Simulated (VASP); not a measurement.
# CdH2O2 in VASP: a series of runs

The runs below take CdH2O2 through single point, with PBE.

Everything below comes from runs of VASP 6.6.1. Logs are shortened: lines on timing, memory, paths and dates and some standing lists are left out, and cuts for length are marked.

## 1. The cell of the first run

The cell holds a slab with vacuum, 5 atoms: a = 3.791 Å, b = 3.791 Å, c = 19.120 Å, α = 90.00°, β = 90.00°, γ = 120.00°.

## 2. Single point, PBE (biaxial strain)

Contents of INCAR:

```
  PREC = Accurate
  ENCUT = 520
  EDIFF = 1E-6
  ISMEAR = 0
  SIGMA = 0.01
  LREAL = False
  LASPH = True
  NELM = 100
  ALGO = Normal
  ISIF = 2
  LWAVE = False
  LCHARG = False
  GGA = PE
  NBANDS = 21
```

Contents of KPOINTS:

```
regular mesh
0
Gamma
  8 8 1
```

Contents of POSCAR:

```
CdH2O2
1.0
    3.7912407755     -0.0000000032      0.0000000000
   -1.8956203850      3.2833108251      0.0000000000
    0.0000000000      0.0000000000     19.1200000000
Cd O H
1 2 2
Direct
    0.3333333333      0.6666666667      0.5000000000
    0.0000000000      0.0000000000      0.5571676281
    0.6666666667      0.3333333333      0.4428323719
    0.0000000000      0.0000000000      0.6078067600
    0.6666666667      0.3333333333      0.3921932400
```

Potentials or basis: VASP PAW PBE potentials, release 64 (Cd, O, H).

Started as:

```sh
$ cat potpaw_PBE.64/Cd/POTCAR potpaw_PBE.64/O/POTCAR potpaw_PBE.64/H/POTCAR > POTCAR
$ mpirun -np 1 vasp_std > vasp.out
```

OUTCAR:

```text
PREC = Accurate
   ENCUT = 520
   EDIFF = 1E-6
   ISMEAR = 0
   LREAL = False
   LASPH = True
   NELM = 100
   ISIF = 2
   GGA = PE

 ion  position               nearest neighbor table
   1  0.333  0.667  0.500-   3 2.45   2 2.45   3 2.45   2 2.45   2 2.45   3 2.45
   2  0.000  0.000  0.557-   4 0.97   1 2.45   1 2.45   1 2.45
   3  0.667  0.333  0.443-   5 0.97   1 2.45   1 2.45   1 2.45
   4  0.000  0.000  0.608-   2 0.97
   5  0.667  0.333  0.392-   3 0.97

  LATTYP: Found a hexagonal cell.
 ALAT       =     3.7912407755
 C/A-ratio  =     5.0432038301

  Lattice vectors:

 A1 = (   3.7912407755,  -0.0000000032,   0.0000000000)
 A2 = (  -1.8956203850,   3.2833108251,   0.0000000000)
 A3 = (   0.0000000000,   0.0000000000,  19.1200000000)

Analysis of symmetry for initial positions (statically):
=====================================================================
 Subroutine PRICEL returns:
 Original cell was already a primitive cell.

 Routine SETGRP: Setting up the symmetry group for a
 hexagonal supercell.

 Subroutine GETGRP returns: Found 12 space group operations
 (whereof  6 operations were pure point group operations)
 out of a pool of 24 trial point group operations.

The static configuration has the point symmetry C_3v.
 The point group associated with its full space group is D_3d.

Analysis of symmetry for dynamics (positions and initial velocities):
=====================================================================
 Subroutine PRICEL returns:
 Original cell was already a primitive cell.

 Routine SETGRP: Setting up the symmetry group for a
 hexagonal supercell.

 Subroutine GETGRP returns: Found 12 space group operations
 (whereof  6 operations were pure point group operations)
 out of a pool of 24 trial point group operations.

The dynamic configuration has the point symmetry C_3v.
 The point group associated with its full space group is D_3d.

 Subroutine INISYM returns: Found 12 space group operations
 (whereof  6 operations are pure point group operations),
 and found     1 'primitive' translations

----------------------------------------------------------------------------------------

                                     Primitive cell

  volume of cell :     238.0024

  direct lattice vectors                    reciprocal lattice vectors
     3.791240775 -0.000000003  0.000000000     0.263765891  0.152285308  0.000000000
    -1.895620385  3.283310825  0.000000000     0.000000000  0.304570616  0.000000000
     0.000000000  0.000000000 19.120000000     0.000000000  0.000000000  0.052301255

  length of vectors
     3.791240775  3.791240776 19.120000000     0.304570616  0.304570616  0.052301255

  position of ions in fractional coordinates (direct lattice)
     0.333333333  0.666666667  0.500000000
     0.000000000  0.000000000  0.557167628
     0.666666667  0.333333333  0.442832372
     0.000000000  0.000000000  0.607806760
     0.666666667  0.333333333  0.392193240

  ion indices of the primitive-cell ions
   primitive index   ion index
                 1           1
                 2           2
                 3           3
                 4           4
                 5           5

----------------------------------------------------------------------------------------

 KPOINTS: regular mesh

Automatic generation of k-mesh.
 Grid dimensions read from file:
 generate k-points for:    8    8    1

 Generating k-lattice:

  Cartesian coordinates                     Fractional coordinates (reciprocal lattice)
     0.032970736  0.019035663  0.000000000     0.125000000 -0.000000000  0.000000000
     0.000000000  0.038071327  0.000000000     0.000000000  0.125000000  0.000000000
     0.000000000  0.000000000  0.052301255     0.000000000  0.000000000  1.000000000

  Length of vectors
     0.038071327  0.038071327  0.052301255

  Shift w.r.t. Gamma in fractional coordinates (k-lattice)
     0.000000000  0.000000000  0.000000000

 Subroutine IBZKPT returns following result:
 ===========================================

 Found     10 irreducible k-points:

 Following reciprocal coordinates:
            Coordinates               Weight
  0.000000  0.000000  0.000000      1.000000
  0.125000 -0.000000  0.000000      6.000000
  0.250000 -0.000000  0.000000      6.000000
  0.375000 -0.000000  0.000000      6.000000
  0.500000 -0.000000  0.000000      3.000000
  0.125000  0.125000  0.000000      6.000000
  0.250000  0.125000  0.000000     12.000000
  0.375000  0.125000  0.000000     12.000000
  0.250000  0.250000  0.000000      6.000000
  0.375000  0.250000  0.000000      6.000000
   k-points           NKPTS =     10   k-points in BZ     NKDIM =     10   number of bands    NBANDS=     21
   number of dos      NEDOS =    301   number of ions     NIONS =      5
   total plane-waves  NPLWV = 112896
   dimension x,y,z NGX =    28 NGY =   28 NGZ =  144
   dimension x,y,z NGXF=    56 NGYF=   56 NGZF=  288
   ions per type =               1   2   2
   NGX,Y,Z   is equivalent  to a cutoff of  12.28, 12.28, 12.52 a.u.
   NGXF,Y,Z  is equivalent  to a cutoff of  24.56, 24.56, 25.04 a.u.
 SYSTEM =  unknown system
   PREC   = accura    normal or accurate (medium, high low for compatibility)
   ISTART =      0    job   : 0-new  1-cont  2-samecut
   ICHARG =      2    charge: 1-file 2-atom 10-const
   ISPIN  =      1    spin polarized calculation?
   LNONCOLLINEAR =      F non collinear calculations
   LSORBIT =      F    spin-orbit coupling
   LASPH  =      T    aspherical Exc in radial PAW
   ENCUT  =  520.0 eV  38.22 Ry    6.18 a.u.   7.05  7.05 35.55*2*pi/ulx,y,z
   NELM   =    100;   NELMIN=  2; NELMDL= -5     # of ELM steps
   EDIFF  = 0.1E-05   stopping-criterion for ELM
   LREAL  =      F    real-space projection
   EDIFFG = 0.1E-04   stopping-criterion for IOM
   NSW    =      0    number of steps for IOM
   IBRION =     -1    ionic relax: 0-MD 1-quasi-New 2-CG
   NFREE  =      0    steps in history (QN), initial steepest desc. (CG)
   ISIF   =      2    stress and relaxation
   ISYM   =      2    0-nonsym 1-usesym 2-fastsym
   POTIM  = 0.5000    time-step for ionic-motion
   TEBEG  =    0.0;   TEEND  =   0.0 temperature during run
   PSTRESS=    0.0 pullay stress
   NELECT =      26.0000    total number of electrons
   NUPDOWN=      -1.0000    fix difference up-down
   EMIN   =  10.00;   EMAX   =-10.00  energy-range for DOS
   EFERMI =   0.00;   METHOD = LEGACY
   ISMEAR =     0;   SIGMA  =   0.01  broadening in eV -4-tet -1-fermi 0-gaus
   EFERMI_NEDOS =   21; number of points for ismear=-14 and -15
   IALGO  =     38    algorithm
   IMIX   =      4    mixing-type and parameters
     AMIX     =   0.40;   BMIX     =  1.00
     AMIX_MAG =   1.60;   BMIX_MAG =  1.00
  volume/ion in A,a.u.               =      47.60       321.22
  Fermi-wavevector in a.u.,A,eV,Ry     =   0.782598  1.478896  8.333024  0.612460
  Thomas-Fermi vector in A             =   1.886355
   LORBIT       =      0    0 simple, 1 ext, 2 COOP (PROOUT), +10 PAW based schemes
   GGA     = PE    functional components
   LHFCALC =     F    Hartree Fock is set to
   AEXX    =    0.0000 exact exchange contribution
   IVDW    =     0    specifies the selected vdW correction
   LEPSILON=     F    determine dielectric tensor
   LRPA    =     F    only Hartree local field effects (RPA)
 non-spin polarized calculation
 Gauss-broadening in eV      SIGMA  =   0.01
  energy-cutoff  :      520.00
  volume of cell :      238.00
 maximum number of plane-waves:      6435
   NGX = 15   NGY = 15   NGZ = 71

 number of electron      26.0000004 magnetization

 Free energy of the ion-electron system (eV)
  ---------------------------------------------------
  ext. energy  EPLUGINS =         0.00000000
  ---------------------------------------------------
  free energy    TOTEN  =       -22.30359401 eV

  energy without entropy =      -22.30359401  energy(sigma->0) =      -22.30359401

 E-fermi :  -3.9595     XC(G=0):  -2.7820

 val. band max:       -4.0237718296   @ k =   0.5000  -0.0000   0.0000
 cond. band min:      -1.8801096468   @ k =   0.0000   0.0000   0.0000
 fundamental gap:      2.1436621828
 Fermi energy:        -3.9595087043

 k-point     1 :       0.0000    0.0000    0.0000
  band No.  band energies     occupation
      1     -21.5342      2.00000
      2     -21.2729      2.00000
      3     -10.5291      2.00000
      4     -10.0384      2.00000
      5     -10.0384      2.00000
      6      -9.6515      2.00000
[... 13 lines left out ...]
     20       3.4742      0.00000
     21       5.0635      0.00000

 k-point     2 :       0.1250   -0.0000    0.0000
  band No.  band energies     occupation
      1     -21.5105      2.00000
      2     -21.2758      2.00000
      3     -10.4485      2.00000
      4     -10.0747      2.00000
      5     -10.0024      2.00000
      6      -9.6714      2.00000
[... 13 lines left out ...]
     20       3.6316      0.00000
     21       5.2500      0.00000

 k-point     3 :       0.2500   -0.0000    0.0000
  band No.  band energies     occupation
      1     -21.4513      2.00000
      2     -21.2848      2.00000
      3     -10.3013      2.00000
      4     -10.0649      2.00000
      5      -9.9360      2.00000
      6      -9.7200      2.00000
[... 13 lines left out ...]
     20       4.0812      0.00000
     21       5.6047      0.00000
[... 121 lines left out ...]
 k-point     9 :       0.2500    0.2500    0.0000
  band No.  band energies     occupation
      1     -21.3589      2.00000
      2     -21.3050      2.00000
      3     -10.1367      2.00000
      4     -10.0213      2.00000
      5      -9.8232      2.00000
      6      -9.7815      2.00000
[... 13 lines left out ...]
     20       4.6860      0.00000
     21       5.4473      0.00000

 k-point    10 :       0.3750    0.2500    0.0000
  band No.  band energies     occupation
      1     -21.3305      2.00000
      2     -21.3183      2.00000
      3     -10.1212      2.00000
      4      -9.9769      2.00000
      5      -9.8047      2.00000
      6      -9.7506      2.00000
[... 13 lines left out ...]
     20       5.1055      0.00000
     21       5.1289      0.00000

------------------------ aborting loop because EDIFF is reached ----------------------------------------

  FORCE on cell =-STRESS in cart. coord.  units (eV):
  Direction    XX          YY          ZZ          XY          YZ          ZX
  --------------------------------------------------------------------------------------
  -------------------------------------------------------------------------------------
  Total       -3.1655681     -3.1655681     -0.8189181      0.0000000     -0.0000000     -0.0000000
  in kB      -21.3098795    -21.3098795     -5.5127691      0.0000000     -0.0000000     -0.0000000
  external PRESSURE =     -16.0441760 kB  Pullay stress =       0.0000000 kB

 VOLUME and BASIS-vectors are now :
 -----------------------------------------------------------------------------
  energy-cutoff  :      520.00
  volume of cell :      238.00
      direct lattice vectors                 reciprocal lattice vectors
     3.791240775 -0.000000003  0.000000000     0.263765891  0.152285308  0.000000000
    -1.895620385  3.283310825  0.000000000     0.000000000  0.304570616  0.000000000
     0.000000000  0.000000000 19.120000000     0.000000000  0.000000000  0.052301255

 POSITION                                       TOTAL-FORCE (eV/Angst)
 -----------------------------------------------------------------------------------
      0.00000      2.18887      9.56000         0.000000      0.000000     -0.000000
      0.00000      0.00000     10.65305        -0.000000      0.000000     -0.684357
      1.89562      1.09444      8.46695         0.000000     -0.000000      0.684357
      0.00000      0.00000     11.62127        -0.000000     -0.000000      0.183308
      1.89562      1.09444      7.49873         0.000000      0.000000     -0.183308
 -----------------------------------------------------------------------------------
    total drift:                               -0.000001      0.000000      0.000019

  FREE ENERGIE OF THE ION-ELECTRON SYSTEM (eV)
  ---------------------------------------------------
  free  energy   TOTEN  =       -22.3035940084 eV

  energy  without entropy=      -22.3035940084  energy(sigma->0) =      -22.30359401
```

Wall time 88 s (1 thread of Intel Xeon Platinum 8488C (Sapphire Rapids), shared host); peak memory 0.33 GiB.

What came out:

```yaml
Free_energy: -22.3036 eV
Largest_force: 0.684 eV/Å
Band_gap_on_the_k_mesh: 2.14 eV, indirect (least direct gap 2.22 eV)
```

Forces in eV/Å, atoms in the order of the input:
```
Cd   0.000  0.000  0.000
O    0.000  0.000 -0.684
O    0.000  0.000  0.684
H    0.000  0.000  0.183
H    0.000  0.000 -0.183
```

Caveat: the cell differs from its parent crystal (biaxial strain).

## 3. Single point, PBE

This run uses another cell than the first one, of 42.36 Å³/atom, 0.890 times its volume.

Contents of INCAR:

```
PREC = Accurate
ENCUT = 520
EDIFF = 1E-7
ISMEAR = 0
SIGMA = 0.01
LREAL = F
LASPH = T
NELM = 100
ALGO = Normal
ISIF = 2
LWAVE = F
LCHARG = F
GGA = PE
NBANDS = 21
```

Contents of KPOINTS:

```
regular mesh
0
Gamma
  9 9 1
```

Edit POSCAR of step 2 so:

```diff
@@ -2,4 +2,4 @@
 1.0
-    3.7912407755     -0.0000000032      0.0000000000
-   -1.8956203850      3.2833108251      0.0000000000
+    3.5766422411     -0.0000000030      0.0000000000
+   -1.7883211179      3.0974630425      0.0000000000
     0.0000000000      0.0000000000     19.1200000000
```

Potentials or basis: VASP PAW PBE potentials, release 64 (Cd, O, H).

Started as:

```sh
$ cat potpaw_PBE.64/Cd/POTCAR potpaw_PBE.64/O/POTCAR potpaw_PBE.64/H/POTCAR > POTCAR
$ mpirun -np 1 vasp_std > vasp.out
```

It took 1.7 min on 1 thread of Intel Xeon Platinum 8488C (Sapphire Rapids), shared host; peak memory 0.34 GiB.

Results (log left out):

| Item | Value |
| --- | --- |
| Free energy | -22.4803 eV |
| Largest force | 0.125 eV/Å |
| Band gap on the k mesh | 2.28 eV, direct |

Forces on the atoms (eV/Å):
```
Cd   0.000  0.000  0.000
O    0.000  0.000 -0.056
O    0.000  0.000  0.056
H    0.000  0.000  0.125
H    0.000  0.000 -0.125
```

Levels at points of the mesh, in eV from the valence-band top:
```csv
k point,band 11,band 12,band 13,band 14,band 15,band 16
"(0.00, 0.00, 0.00)",-0.88,0.00,0.00,2.28,3.51,4.42
```
